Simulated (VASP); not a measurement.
A run of VASP 6.6.1:

File INCAR:

```
SYSTEM = La7P8
PREC = Accurate
ENCUT = 520
EDIFF = 1E-6
ISMEAR = 0
SIGMA = 0.1
LREAL = Auto
LASPH = .True.
NELM = 100
ALGO = Fast
ISIF = 2
LWAVE = .False.
LCHARG = .False.
GGA = PE
NBANDS = 72
```

Contents of KPOINTS:

```
regular mesh
0
Gamma
  2 2 2
  0 0 0
```

File POSCAR:

```
La7P8
1.0
    0.0000000000      6.0430460000      6.0430460000
    6.0430460000      0.0000000000      6.0430460000
    6.0430460000      6.0430460000      0.0000000000
La P
7 8
Direct
   -0.0002764334      0.0008450209     -0.0000535326
   -0.0004667348      0.0005347469      0.5004096444
   -0.5004088998      0.5007827179      0.0000059573
   -0.0001152564      0.5004069967      0.5001807863
    0.4998542953      0.0004319841      0.0000086877
    0.5000472444      0.0005264729      0.4998114362
    0.4999942910      0.5006500861      0.4999534175
    0.2596314839      0.2418369809      0.2589212460
    0.2594686521      0.2421388154      0.7398389819
    0.2502745304      0.7527673130      0.2487352405
    0.2588152564      0.7603563666      0.7403806789
    0.7401255923      0.2415447442      0.2589841282
    0.7502420965      0.2525455706      0.7487804164
    0.7410049502      0.7606170795      0.2584919923
    0.7409202247      0.7605743858      0.7403817545
```

Potentials or basis: VASP PAW PBE potentials, release 64 (La, P).

The run is started by

```console
$ cat potpaw_PBE.64/La/POTCAR potpaw_PBE.64/P/POTCAR > POTCAR
$ mpirun -np 1 vasp_std > vasp.out
```

Hardware: 1 thread of Intel(R) Xeon(R) 6975P-C (Granite Rapids), on a shared host.

**Question.** How long does it take, and how much memory?

**Answer.** Run time: 34 min on 1 thread of Intel(R) Xeon(R) 6975P-C (Granite Rapids), with other jobs on the host, peak memory 0.64 GiB. Counts: scf iterations 73, k points 8.
